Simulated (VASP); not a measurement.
# MgZn3 (Pm-3m) in VASP: a series of runs

Runs on MgZn3. Level: PBEsol+D4. Tasks: single point.

Program: VASP 6.6.1. These are calculated values, not measurements. Logs are shortened: lines on timing, memory, paths and dates and some standing lists are left out, and cuts for length are marked.

### 1 The structure

The structure is cubic, space group Pm-3m (No. 221). Conventional cell: a = 3.966 Å, b = 3.966 Å, c = 3.966 Å, α = 90.00°, β = 90.00°, γ = 90.00°. Mg (site symmetry m-3m) has 12 Zn at 2.80 Å as nearest neighbours. Zn (site symmetry 4/mmm) is surrounded by 4 Mg at 2.80 Å and 8 Zn at 2.80 Å.

The cell comes from a database or a generator and needn't be the stable form of this composition.

### 2 Single point, PBEsol+D4

Input file INCAR:

```
ALGO = Normal
EDIFF = 1E-7
ENCUT = 520
GGA = PS
ISIF = 2
ISMEAR = 1
IVDW = 13
LASPH = T
LCHARG = F
LREAL = F
LWAVE = F
NBANDS = 27
NELM = 60
PREC = Accurate
SIGMA = 0.15
```

Input file KPOINTS:

```
k-points
0
Gamma
  5 5 5
```

Input file POSCAR:

```
MgZn3
1.0
    3.9662863200      0.0000000000      0.0000000000
    0.0000000000      3.9662863200      0.0000000000
    0.0000000000      0.0000000000      3.9662863200
Mg Zn
1 3
Direct
    0.0000000000      0.0000000000      0.0000000000
    0.5000000000      0.5000000000      0.0000000000
    0.5000000000      0.0000000000      0.5000000000
    0.0000000000      0.5000000000      0.5000000000
```

Potentials or basis: VASP PAW PBE potentials, release 64 (Mg, Zn).

On the command line:

```console
$ cat potpaw_PBE.64/Mg/POTCAR potpaw_PBE.64/Zn/POTCAR > POTCAR
$ mpirun -np 1 vasp_std > vasp.out
```

OUTCAR:

```text
EDIFF = 1E-7
   ENCUT = 520
   GGA = PS
   ISIF = 2
   ISMEAR = 1
   IVDW = 13
   LASPH = T
   LREAL = F
   NELM = 60
   PREC = Accurate

 ion  position               nearest neighbor table
   1  0.000  0.000  0.000-   2 2.80   3 2.80   4 2.80   3 2.80   4 2.80   2 2.80   4 2.80   4 2.80
                             2 2.80   3 2.80   3 2.80   2 2.80
   2  0.500  0.500  0.000-   1 2.80   3 2.80   4 2.80   3 2.80   4 2.80   1 2.80   3 2.80   3 2.80
                             1 2.80   4 2.80   4 2.80   1 2.80
   3  0.500  0.000  0.500-   1 2.80   2 2.80   4 2.80   1 2.80   2 2.80   2 2.80   4 2.80   2 2.80
                             1 2.80   4 2.80   1 2.80   4 2.80
   4  0.000  0.500  0.500-   1 2.80   2 2.80   3 2.80   1 2.80   2 2.80   1 2.80   3 2.80   1 2.80
                             2 2.80   3 2.80   2 2.80   3 2.80

  LATTYP: Found a simple cubic cell.
 ALAT       =     3.9662863200

  Lattice vectors:

 A1 = (   3.9662863200,   0.0000000000,   0.0000000000)
 A2 = (   0.0000000000,   3.9662863200,   0.0000000000)
 A3 = (   0.0000000000,   0.0000000000,   3.9662863200)

Analysis of symmetry for initial positions (statically):
=====================================================================
 Subroutine PRICEL returns:
 Original cell was already a primitive cell.

 Routine SETGRP: Setting up the symmetry group for a
 simple cubic supercell.

 Subroutine GETGRP returns: Found 48 space group operations
 (whereof 48 operations were pure point group operations)
 out of a pool of 48 trial point group operations.

The static configuration has the point symmetry O_h .

Analysis of symmetry for dynamics (positions and initial velocities):
=====================================================================
 Subroutine PRICEL returns:
 Original cell was already a primitive cell.

 Routine SETGRP: Setting up the symmetry group for a
 simple cubic supercell.

 Subroutine GETGRP returns: Found 48 space group operations
 (whereof 48 operations were pure point group operations)
 out of a pool of 48 trial point group operations.

The dynamic configuration has the point symmetry O_h .

 Subroutine INISYM returns: Found 48 space group operations
 (whereof 48 operations are pure point group operations),
 and found     1 'primitive' translations

----------------------------------------------------------------------------------------

                                     Primitive cell

  volume of cell :      62.3953

  direct lattice vectors                    reciprocal lattice vectors
     3.966286320  0.000000000  0.000000000     0.252125016  0.000000000  0.000000000
     0.000000000  3.966286320  0.000000000     0.000000000  0.252125016  0.000000000
     0.000000000  0.000000000  3.966286320     0.000000000  0.000000000  0.252125016

  length of vectors
     3.966286320  3.966286320  3.966286320     0.252125016  0.252125016  0.252125016

  position of ions in fractional coordinates (direct lattice)
     0.000000000  0.000000000  0.000000000
     0.500000000  0.500000000  0.000000000
     0.500000000  0.000000000  0.500000000
     0.000000000  0.500000000  0.500000000

  ion indices of the primitive-cell ions
   primitive index   ion index
                 1           1
                 2           2
                 3           3
                 4           4

----------------------------------------------------------------------------------------

 KPOINTS: k-points

Automatic generation of k-mesh.
 Grid dimensions read from file:
 generate k-points for:    5    5    5

 Generating k-lattice:

  Cartesian coordinates                     Fractional coordinates (reciprocal lattice)
     0.050425003  0.000000000  0.000000000     0.200000000  0.000000000  0.000000000
     0.000000000  0.050425003  0.000000000     0.000000000  0.200000000  0.000000000
     0.000000000  0.000000000  0.050425003     0.000000000  0.000000000  0.200000000

  Length of vectors
     0.050425003  0.050425003  0.050425003

  Shift w.r.t. Gamma in fractional coordinates (k-lattice)
     0.000000000  0.000000000  0.000000000

 Subroutine IBZKPT returns following result:
 ===========================================

 Found     10 irreducible k-points:

 Following reciprocal coordinates:
            Coordinates               Weight
  0.000000  0.000000  0.000000      1.000000
  0.200000  0.000000  0.000000      6.000000
  0.400000  0.000000  0.000000      6.000000
  0.200000  0.200000  0.000000     12.000000
  0.400000  0.200000  0.000000     24.000000
  0.400000  0.400000  0.000000     12.000000
  0.200000  0.200000  0.200000      8.000000
  0.400000  0.200000  0.200000     24.000000
  0.400000  0.400000  0.200000     24.000000
  0.400000  0.400000  0.400000      8.000000
   k-points           NKPTS =     10   k-points in BZ     NKDIM =     10   number of bands    NBANDS=     27
   number of dos      NEDOS =    301   number of ions     NIONS =      4
   total plane-waves  NPLWV =  27000
   dimension x,y,z NGX =    30 NGY =   30 NGZ =   30
   dimension x,y,z NGXF=    60 NGYF=   60 NGZF=   60
   ions per type =               1   3
   NGX,Y,Z   is equivalent  to a cutoff of  12.57, 12.57, 12.57 a.u.
   NGXF,Y,Z  is equivalent  to a cutoff of  25.15, 25.15, 25.15 a.u.
 SYSTEM =  unknown system
   PREC   = accura    normal or accurate (medium, high low for compatibility)
   ISTART =      0    job   : 0-new  1-cont  2-samecut
   ICHARG =      2    charge: 1-file 2-atom 10-const
   ISPIN  =      1    spin polarized calculation?
   LNONCOLLINEAR =      F non collinear calculations
   LSORBIT =      F    spin-orbit coupling
   LASPH  =      T    aspherical Exc in radial PAW
   ENCUT  =  520.0 eV  38.22 Ry    6.18 a.u.   7.37  7.37  7.37*2*pi/ulx,y,z
   NELM   =     60;   NELMIN=  2; NELMDL= -5     # of ELM steps
   EDIFF  = 0.1E-06   stopping-criterion for ELM
   LREAL  =      F    real-space projection
   EDIFFG = 0.1E-05   stopping-criterion for IOM
   NSW    =      0    number of steps for IOM
   IBRION =     -1    ionic relax: 0-MD 1-quasi-New 2-CG
   NFREE  =      0    steps in history (QN), initial steepest desc. (CG)
   ISIF   =      2    stress and relaxation
   ISYM   =      2    0-nonsym 1-usesym 2-fastsym
   POTIM  = 0.5000    time-step for ionic-motion
   TEBEG  =    0.0;   TEEND  =   0.0 temperature during run
   PSTRESS=    0.0 pullay stress
   NELECT =      38.0000    total number of electrons
   NUPDOWN=      -1.0000    fix difference up-down
   EMIN   =  10.00;   EMAX   =-10.00  energy-range for DOS
   EFERMI =   0.00;   METHOD = LEGACY
   ISMEAR =     1;   SIGMA  =   0.15  broadening in eV -4-tet -1-fermi 0-gaus
   EFERMI_NEDOS =   21; number of points for ismear=-14 and -15
   IALGO  =     38    algorithm
   IMIX   =      4    mixing-type and parameters
     AMIX     =   0.40;   BMIX     =  1.00
     AMIX_MAG =   1.60;   BMIX_MAG =  1.00
  volume/ion in A,a.u.               =      15.60       105.27
  Fermi-wavevector in a.u.,A,eV,Ry     =   1.387667  2.622311 26.199652  1.925620
  Thomas-Fermi vector in A             =   2.511866
   LORBIT       =      0    0 simple, 1 ext, 2 COOP (PROOUT), +10 PAW based schemes
   GGA     = PS    functional components
   LHFCALC =     F    Hartree Fock is set to
   AEXX    =    0.0000 exact exchange contribution
   IVDW    =    13    specifies the selected vdW correction
   LEPSILON=     F    determine dielectric tensor
   LRPA    =     F    only Hartree local field effects (RPA)
 non-spin polarized calculation
 Methfessel and Paxton  Order N= 1 SIGMA  =   0.15
  energy-cutoff  :      520.00
  volume of cell :       62.40
 maximum number of plane-waves:      1743
 NGX is ok and might be reduce to    30
   NGX = 15   NGY = 15   NGZ = 15

 number of electron      38.0000082 magnetization

 Free energy of the ion-electron system (eV)
  ---------------------------------------------------
  ext. energy  EPLUGINS =         0.00000000
  ---------------------------------------------------
  free energy    TOTEN  =        -6.59036196 eV

  energy without entropy =       -6.59306859  energy(sigma->0) =       -6.59126417

 E-fermi :   3.4306     XC(G=0): -11.1300

 val. band max:        3.4264381647   @ k =   0.4000   0.4000   0.4000
 cond. band min:       3.4576587637   @ k =   0.2000   0.2000   0.0000
 fundamental gap:      0.0312205990
 Fermi energy:         3.4306204287

 k-point     1 :       0.0000    0.0000    0.0000
  band No.  band energies     occupation
      1      -6.5826      2.00000
      2      -4.8629      2.00000
      3      -4.6753      2.00000
      4      -4.6753      2.00000
      5      -4.6753      2.00000
      6      -4.6228      2.00000
[... 19 lines left out ...]
     26      12.2920      0.00000
     27      12.2920      0.00000

 k-point     2 :       0.2000    0.0000    0.0000
  band No.  band energies     occupation
      1      -6.1972      2.00000
      2      -4.7808      2.00000
      3      -4.6448      2.00000
      4      -4.6128      2.00000
      5      -4.6128      2.00000
      6      -4.6068      2.00000
[... 19 lines left out ...]
     26      10.7424      0.00000
     27      12.3300      0.00000

 k-point     3 :       0.4000    0.0000    0.0000
  band No.  band energies     occupation
      1      -5.1995      2.00000
      2      -4.6221      2.00000
      3      -4.5866      2.00000
      4      -4.5084      2.00000
      5      -4.4501      2.00000
      6      -4.4501      2.00000
[... 19 lines left out ...]
     26      13.0624      0.00000
     27      13.4754      0.00000

 k-point     4 :       0.2000    0.2000    0.0000
  band No.  band energies     occupation
      1      -5.8261      2.00000
      2      -4.7032      2.00000
      3      -4.6220      2.00000
      4      -4.5743      2.00000
      5      -4.5492      2.00000
      6      -4.5429      2.00000
[... 19 lines left out ...]
     26      10.2545      0.00000
     27      10.6793      0.00000

 k-point     5 :       0.4000    0.2000    0.0000
  band No.  band energies     occupation
      1      -4.9274      2.00000
      2      -4.5566      2.00000
      3      -4.5486      2.00000
      4      -4.4600      2.00000
      5      -4.4336      2.00000
      6      -4.4183      2.00000
[... 19 lines left out ...]
     26      11.2228      0.00000
     27      11.6944      0.00000

 k-point     6 :       0.4000    0.4000    0.0000
  band No.  band energies     occupation
      1      -4.5660      2.00000
      2      -4.4697      2.00000
      3      -4.4084      2.00000
      4      -4.4042      2.00000
      5      -4.3912      2.00000
      6      -4.3370      2.00000
[... 19 lines left out ...]
     26      10.3155      0.00000
     27      11.2355      0.00000

 k-point     7 :       0.2000    0.2000    0.2000
  band No.  band energies     occupation
      1      -5.4898      2.00000
      2      -4.6601      2.00000
      3      -4.5609      2.00000
      4      -4.5483      2.00000
      5      -4.5483      2.00000
      6      -4.4188      2.00000
[... 19 lines left out ...]
     26      12.4058      0.00000
     27      12.7454      0.00000

 k-point     8 :       0.4000    0.2000    0.2000
  band No.  band energies     occupation
      1      -4.8288      2.00000
      2      -4.5830      2.00000
      3      -4.5053      2.00000
      4      -4.4454      2.00000
      5      -4.4315      2.00000
      6      -4.3549      2.00000
[... 19 lines left out ...]
     26      11.3040      0.00000
     27      11.9829      0.00000

 k-point     9 :       0.4000    0.4000    0.2000
  band No.  band energies     occupation
      1      -4.6884      2.00000
      2      -4.6590      2.00000
      3      -4.5287      2.00000
      4      -4.4903      2.00000
      5      -4.3529      2.00000
      6      -4.3162      2.00000
[... 19 lines left out ...]
     26      12.9789      0.00000
     27      14.1484      0.00000

 k-point    10 :       0.4000    0.4000    0.4000
  band No.  band energies     occupation
      1      -4.8071      2.00000
      2      -4.7347      2.00000
      3      -4.6374      2.00000
      4      -4.6374      2.00000
      5      -4.3280      2.00000
      6      -4.3280      2.00000
[... 19 lines left out ...]
     26      16.3110      0.00000
     27      16.4771      0.00000

------------------------ aborting loop because EDIFF is reached ----------------------------------------

  DFT-D4 for vdW energy calculation

  Edisp (eV):   -0.58549

  FORCE on cell =-STRESS in cart. coord.  units (eV):
  Direction    XX          YY          ZZ          XY          YZ          ZX
  --------------------------------------------------------------------------------------
  -------------------------------------------------------------------------------------
  Total      -0.54690    -0.54690    -0.54690    -0.00000     0.00000     0.00000
  in kB     -14.04318   -14.04318   -14.04318    -0.00000     0.00000     0.00000
  external pressure =      -14.04 kB  Pullay stress =        0.00 kB

 VOLUME and BASIS-vectors are now :
 -----------------------------------------------------------------------------
  energy-cutoff  :      520.00
  volume of cell :       62.40
      direct lattice vectors                 reciprocal lattice vectors
     3.966286320  0.000000000  0.000000000     0.252125016  0.000000000  0.000000000
     0.000000000  3.966286320  0.000000000     0.000000000  0.252125016  0.000000000
     0.000000000  0.000000000  3.966286320     0.000000000  0.000000000  0.252125016

 POSITION                                       TOTAL-FORCE (eV/Angst)
 -----------------------------------------------------------------------------------
      0.00000      0.00000      0.00000         0.000000      0.000000      0.000000
      1.98314      1.98314      0.00000         0.000000      0.000000      0.000000
      1.98314      0.00000      1.98314         0.000000      0.000000      0.000000
      0.00000      1.98314      1.98314         0.000000      0.000000      0.000000
 -----------------------------------------------------------------------------------
    total drift:                                0.000000      0.000000     -0.000000

  FREE ENERGIE OF THE ION-ELECTRON SYSTEM (eV)
  ---------------------------------------------------
  free  energy   TOTEN  =        -7.1758565865 eV

  energy  without entropy=       -7.1785632156  energy(sigma->0) =       -7.17675880
```

Wall time 9.3 s (1 thread of Intel Xeon Platinum 8481C at 2.70GHz (Sapphire Rapids), shared host); peak memory 0.17 GiB.

Results:

- Free energy: -7.1759 eV
- Pressure: -1.4 GPa
- Band gap on the k mesh: none (metal or under the smearing width)
- Dispersion energy per atom: -0.146 eV

Caveat: the PAW data sets were made with another functional, which shifts forces and pressure a little; pairwise dispersion overbinds metals, which lowers pressure and volume.

(Continued in part 2 of 2.)
